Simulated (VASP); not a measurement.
# Li3Cu (I4/mmm) in VASP: further runs

The runs below take Li3Cu through single point, with BLYP, PBEsol, r2SCAN.

All numbers are computed with VASP 6.6.1; they aren't measurements. Logs are shortened: lines on timing, memory, paths and dates and some standing lists are left out, and cuts for length are marked.

## 1. The cell of the first run

Symmetry: I4/mmm, No. 139, tetragonal system. The conventional cell has a = 4.047 Å, b = 4.047 Å, c = 7.184 Å, α = 90.00°, β = 90.00°, γ = 90.00°. Within 3.6 Å of Li (site symmetry -4m2) lie 10 Li at 2.71 to 3.59 Å and 4 Cu at 2.71 Å. Within 3.6 Å of Li (site symmetry 4/mmm) lie 8 Li at 2.71 Å and 6 Cu at 2.86 to 3.59 Å. Cu (site symmetry 4/mmm) has 14 Li at 2.71 to 3.59 Å within 3.6 Å.

## 2. Single point, BLYP

File INCAR:

```
AGGAC    = 1.0          
AGGAX    = 1.0          
ALDAC    = 0.0          
ALDAX    = 1.0          
ALGO     = Normal         # electronic algorithm
EDIFF    = 1E-6           # SCF threshold, eV
ENCUT    = 520            # plane-wave cutoff, eV
GGA      = B5             # functional
ISIF     = 2              # what is computed and relaxed
ISMEAR   = -1             # smearing method
LASPH    = True           # aspherical terms in the spheres
LCHARG   = False          # write CHGCAR
LREAL    = False          # projectors in reciprocal space
LWAVE    = False          # write WAVECAR
NBANDS   = 18             # bands
NELM     = 60             # most SCF steps
PREC     = Accurate       # precision mode
SIGMA    = 0.05           # smearing width, eV
```

File KPOINTS:

```
k-points
0
Gamma
  8 8 8
```

File POSCAR:

```
Li3Cu
1.0
   -2.0233800000      2.0233800000      3.5922000000
    2.0233800000     -2.0233800000      3.5922000000
    2.0233800000      2.0233800000     -3.5922000000
Li Cu
3 1
Direct
    0.7500000000      0.2500000000      0.5000000000
    0.2500000000      0.7500000000      0.5000000000
    0.5000000000      0.5000000000      0.0000000000
    0.0000000000      0.0000000000      0.0000000000
```

Potentials or basis: VASP PAW PBE potentials, release 64 (Li_sv, Cu).

On the command line:

```bash
$ cat potpaw_PBE.64/Li_sv/POTCAR potpaw_PBE.64/Cu/POTCAR > POTCAR
$ mpirun -np 1 vasp_std > vasp.out
```

OUTCAR:

```text
EDIFF = 1E-6
   ENCUT = 520
   GGA = B5
   ISIF = 2
   ISMEAR = -1
   LASPH = True
   LREAL = False
   NELM = 60
   PREC = Accurate

 ion  position               nearest neighbor table
   1  0.750  0.250  0.500-
   2  0.250  0.750  0.500-
   3  0.500  0.500  0.000-
   4  0.000  0.000  0.000-

  LATTYP: Found a body centered tetragonal cell.
 ALAT       =     4.0467600000
 C/A-ratio  =     1.7753462029

  Lattice vectors:

 A1 = (  -2.0233800000,   2.0233800000,   3.5922000000)
 A2 = (   2.0233800000,  -2.0233800000,   3.5922000000)
 A3 = (   2.0233800000,   2.0233800000,  -3.5922000000)

Analysis of symmetry for initial positions (statically):
=====================================================================
 Subroutine PRICEL returns:
 Original cell was already a primitive cell.

 Routine SETGRP: Setting up the symmetry group for a
 body centered tetragonal supercell.

 Subroutine GETGRP returns: Found 16 space group operations
 (whereof 16 operations were pure point group operations)
 out of a pool of 16 trial point group operations.

The static configuration has the point symmetry D_4h.

Analysis of symmetry for dynamics (positions and initial velocities):
=====================================================================
 Subroutine PRICEL returns:
 Original cell was already a primitive cell.

 Routine SETGRP: Setting up the symmetry group for a
 body centered tetragonal supercell.

 Subroutine GETGRP returns: Found 16 space group operations
 (whereof 16 operations were pure point group operations)
 out of a pool of 16 trial point group operations.

The dynamic configuration has the point symmetry D_4h.

 Subroutine INISYM returns: Found 16 space group operations
 (whereof 16 operations are pure point group operations),
 and found     1 'primitive' translations

----------------------------------------------------------------------------------------

                                     Primitive cell

  volume of cell :      58.8268

  direct lattice vectors                    reciprocal lattice vectors
    -2.023380000  2.023380000  3.592200000     0.000000000  0.247111269  0.139190468
     2.023380000 -2.023380000  3.592200000     0.247111269  0.000000000  0.139190468
     2.023380000  2.023380000 -3.592200000     0.247111269  0.247111269  0.000000000

  length of vectors
     4.592606459  4.592606459  4.592606459     0.283615877  0.283615877  0.349468108

  position of ions in fractional coordinates (direct lattice)
     0.750000000  0.250000000  0.500000000
     0.250000000  0.750000000  0.500000000
     0.500000000  0.500000000  0.000000000
     0.000000000  0.000000000  0.000000000

  ion indices of the primitive-cell ions
   primitive index   ion index
                 1           1
                 2           2
                 3           3
                 4           4

----------------------------------------------------------------------------------------

 KPOINTS: k-points

Automatic generation of k-mesh.
 Grid dimensions read from file:
 generate k-points for:    8    8    8

 Generating k-lattice:

  Cartesian coordinates                     Fractional coordinates (reciprocal lattice)
     0.000000000  0.030888909  0.017398809     0.125000000  0.000000000  0.000000000
     0.030888909  0.000000000  0.017398809     0.000000000  0.125000000  0.000000000
     0.030888909  0.030888909  0.000000000     0.000000000  0.000000000  0.125000000

  Length of vectors
     0.035451985  0.035451985  0.043683514

  Shift w.r.t. Gamma in fractional coordinates (k-lattice)
     0.000000000  0.000000000  0.000000000

 Subroutine IBZKPT returns following result:
 ===========================================

 Found     59 irreducible k-points:

 Following reciprocal coordinates:
            Coordinates               Weight
  0.000000  0.000000  0.000000      1.000000
  0.125000  0.000000  0.000000      8.000000
  0.250000  0.000000  0.000000      8.000000
  0.375000  0.000000  0.000000      8.000000
  0.500000  0.000000  0.000000      4.000000
  0.125000  0.125000  0.000000      8.000000
[... 16 lines left out ...]
  0.250000  0.125000  0.125000     16.000000
  0.375000  0.125000  0.125000      8.000000
 [... further k-points ...]
   k-points           NKPTS =     59   k-points in BZ     NKDIM =     59   number of bands    NBANDS=     18
   number of dos      NEDOS =    301   number of ions     NIONS =      4
   total plane-waves  NPLWV =  46656
   dimension x,y,z NGX =    36 NGY =   36 NGZ =   36
   dimension x,y,z NGXF=    72 NGYF=   72 NGZF=   72
   ions per type =               3   1
   NGX,Y,Z   is equivalent  to a cutoff of  13.03, 13.03, 13.03 a.u.
   NGXF,Y,Z  is equivalent  to a cutoff of  26.06, 26.06, 26.06 a.u.
 SYSTEM =  unknown system
   PREC   = accura    normal or accurate (medium, high low for compatibility)
   ISTART =      0    job   : 0-new  1-cont  2-samecut
   ICHARG =      2    charge: 1-file 2-atom 10-const
   ISPIN  =      1    spin polarized calculation?
   LNONCOLLINEAR =      F non collinear calculations
   LSORBIT =      F    spin-orbit coupling
   LASPH  =      T    aspherical Exc in radial PAW
   ENCUT  =  520.0 eV  38.22 Ry    6.18 a.u.   8.54  8.54  8.54*2*pi/ulx,y,z
   NELM   =     60;   NELMIN=  2; NELMDL= -5     # of ELM steps
   EDIFF  = 0.1E-05   stopping-criterion for ELM
   LREAL  =      F    real-space projection
   EDIFFG = 0.1E-04   stopping-criterion for IOM
   NSW    =      0    number of steps for IOM
   IBRION =     -1    ionic relax: 0-MD 1-quasi-New 2-CG
   NFREE  =      0    steps in history (QN), initial steepest desc. (CG)
   ISIF   =      2    stress and relaxation
   ISYM   =      2    0-nonsym 1-usesym 2-fastsym
   POTIM  = 0.5000    time-step for ionic-motion
   TEBEG  =    0.0;   TEEND  =   0.0 temperature during run
   PSTRESS=    0.0 pullay stress
   NELECT =      20.0000    total number of electrons
   NUPDOWN=      -1.0000    fix difference up-down
   EMIN   =  10.00;   EMAX   =-10.00  energy-range for DOS
   EFERMI =   0.00;   METHOD = LEGACY
   ISMEAR =    -1;   SIGMA  =   0.05  broadening in eV -4-tet -1-fermi 0-gaus
   EFERMI_NEDOS =   21; number of points for ismear=-14 and -15
   IALGO  =     38    algorithm
   IMIX   =      4    mixing-type and parameters
     AMIX     =   0.40;   BMIX     =  1.00
     AMIX_MAG =   1.60;   BMIX_MAG =  1.00
  volume/ion in A,a.u.               =      14.71        99.25
  Fermi-wavevector in a.u.,A,eV,Ry     =   1.142597  2.159195 17.762781  1.305528
  Thomas-Fermi vector in A             =   2.279294
   LORBIT       =      0    0 simple, 1 ext, 2 COOP (PROOUT), +10 PAW based schemes
   GGA     = B5    functional components
   LHFCALC =     F    Hartree Fock is set to
   AEXX    =    0.0000 exact exchange contribution
   IVDW    =     0    specifies the selected vdW correction
   LEPSILON=     F    determine dielectric tensor
   LRPA    =     F    only Hartree local field effects (RPA)
 non-spin polarized calculation
  energy-cutoff  :      520.00
  volume of cell :       58.83
 maximum number of plane-waves:      1621
 NGX is ok and might be reduce to    36
   NGX = 17   NGY = 17   NGZ = 17

 number of electron      20.0000010 magnetization

 Free energy of the ion-electron system (eV)
  ---------------------------------------------------
  ext. energy  EPLUGINS =         0.00000000
  ---------------------------------------------------
  free energy    TOTEN  =        -8.14563928 eV

  energy without entropy =       -8.13202644  energy(sigma->0) =       -8.13883286

 E-fermi :   3.0086     XC(G=0):  -8.2917

 val. band max:        2.9938243957   @ k =   0.2500   0.2500   0.0000
 cond. band min:       3.0197840452   @ k =   0.5000   0.3750   0.0000
 fundamental gap:      0.0259596494
 Fermi energy:         3.0085855823

 k-point     1 :       0.0000    0.0000    0.0000
  band No.  band energies     occupation
      1     -44.0375      2.00000
      2     -43.6966      2.00000
      3     -43.6734      2.00000
      4      -2.1866      2.00000
      5       0.2037      2.00000
      6       0.2847      2.00000
[... 10 lines left out ...]
     17      10.0583      0.00000
     18      12.2323      0.00000

 k-point     2 :       0.1250    0.0000    0.0000
  band No.  band energies     occupation
      1     -44.0371      2.00000
      2     -43.6959      2.00000
      3     -43.6743      2.00000
      4      -2.0491      2.00000
      5       0.2171      2.00000
      6       0.2735      2.00000
[... 10 lines left out ...]
     17      10.6212      0.00000
     18      11.2401      0.00000

 k-point     3 :       0.2500    0.0000    0.0000
  band No.  band energies     occupation
      1     -44.0363      2.00000
      2     -43.6938      2.00000
      3     -43.6770      2.00000
      4      -1.6499      2.00000
      5       0.2279      2.00000
      6       0.2552      2.00000
[... 10 lines left out ...]
     17      10.7844      0.00000
     18      11.1942      0.00000

 k-point     4 :       0.3750    0.0000    0.0000
  band No.  band energies     occupation
      1     -44.0354      2.00000
      2     -43.6903      2.00000
      3     -43.6811      2.00000
      4      -1.0734      2.00000
      5       0.1870      2.00000
      6       0.3141      2.00000
[... 375 lines left out ...]
      4      -1.2294      2.00000
      5       0.2716      2.00000
      6       0.2826      2.00000
[... 10 lines left out ...]
     17      13.2731      0.00000
     18      13.5950      0.00000

 k-point    23 :       0.2500    0.1250    0.1250
  band No.  band energies     occupation
      1     -44.0349      2.00000
      2     -43.6891      2.00000
      3     -43.6825      2.00000
      4      -0.6420      2.00000
      5       0.2309      2.00000
      6       0.2969      2.00000
[... 10 lines left out ...]
     17      13.5249      0.00000
     18      13.8508      0.00000

 k-point    24 :       0.3750    0.1250    0.1250
  band No.  band energies     occupation
      1     -44.0347      2.00000
      2     -43.6861      2.00000
      3     -43.6857      2.00000
      4      -0.2810      2.00000
      5       0.2042      2.00000
      6       0.2927      2.00000
[... 10 lines left out ...]
     17      13.7232      0.00000
     18      13.7315      0.00000

 [... further k-points ...]

------------------------ aborting loop because EDIFF is reached ----------------------------------------

  FORCE on cell =-STRESS in cart. coord.  units (eV):
  Direction    XX          YY          ZZ          XY          YZ          ZX
  --------------------------------------------------------------------------------------
  -------------------------------------------------------------------------------------
  Total        0.5361702      0.5361702      0.4359426      0.0000000     -0.0000000     -0.0000000
  in kB       14.6028568     14.6028568     11.8731097      0.0000000     -0.0000000     -0.0000000
  external PRESSURE =      13.6929411 kB  Pullay stress =       0.0000000 kB

 VOLUME and BASIS-vectors are now :
 -----------------------------------------------------------------------------
  energy-cutoff  :      520.00
  volume of cell :       58.83
      direct lattice vectors                 reciprocal lattice vectors
    -2.023380000  2.023380000  3.592200000     0.000000000  0.247111269  0.139190468
     2.023380000 -2.023380000  3.592200000     0.247111269  0.000000000  0.139190468
     2.023380000  2.023380000 -3.592200000     0.247111269  0.247111269  0.000000000

 POSITION                                       TOTAL-FORCE (eV/Angst)
 -----------------------------------------------------------------------------------
     -0.00000      2.02338      1.79610         0.000000     -0.000000     -0.000000
      2.02338     -0.00000      1.79610        -0.000000      0.000000      0.000000
      0.00000      0.00000      3.59220         0.000000     -0.000000      0.000000
      0.00000      0.00000      0.00000         0.000000     -0.000000      0.000000
 -----------------------------------------------------------------------------------
    total drift:                                0.000000      0.000000      0.000000

  FREE ENERGIE OF THE ION-ELECTRON SYSTEM (eV)
  ---------------------------------------------------
  free  energy   TOTEN  =        -8.1456392845 eV

  energy  without entropy=       -8.1320264373  energy(sigma->0) =       -8.13883286
```

Wall time 100 s (1 thread of Intel Xeon Platinum 8559C (Emerald Rapids), shared host); peak memory 0.22 GiB.

Results:

- Free energy: -8.1456 eV
- Band gap on the k mesh: zero (bands 10 and 11 overlap by 4.02 eV)

Caveat: the cutoff is under 1.25 times the usual one of these potentials, so pressure, stress and relaxed cells hold a basis-set (Pulay) error; the PAW data sets were made with another functional, which shifts forces and pressure a little.

[end of part 1 of 2]

The gap in the log of VASP goes by the Fermi energy; the results here count the filled bands.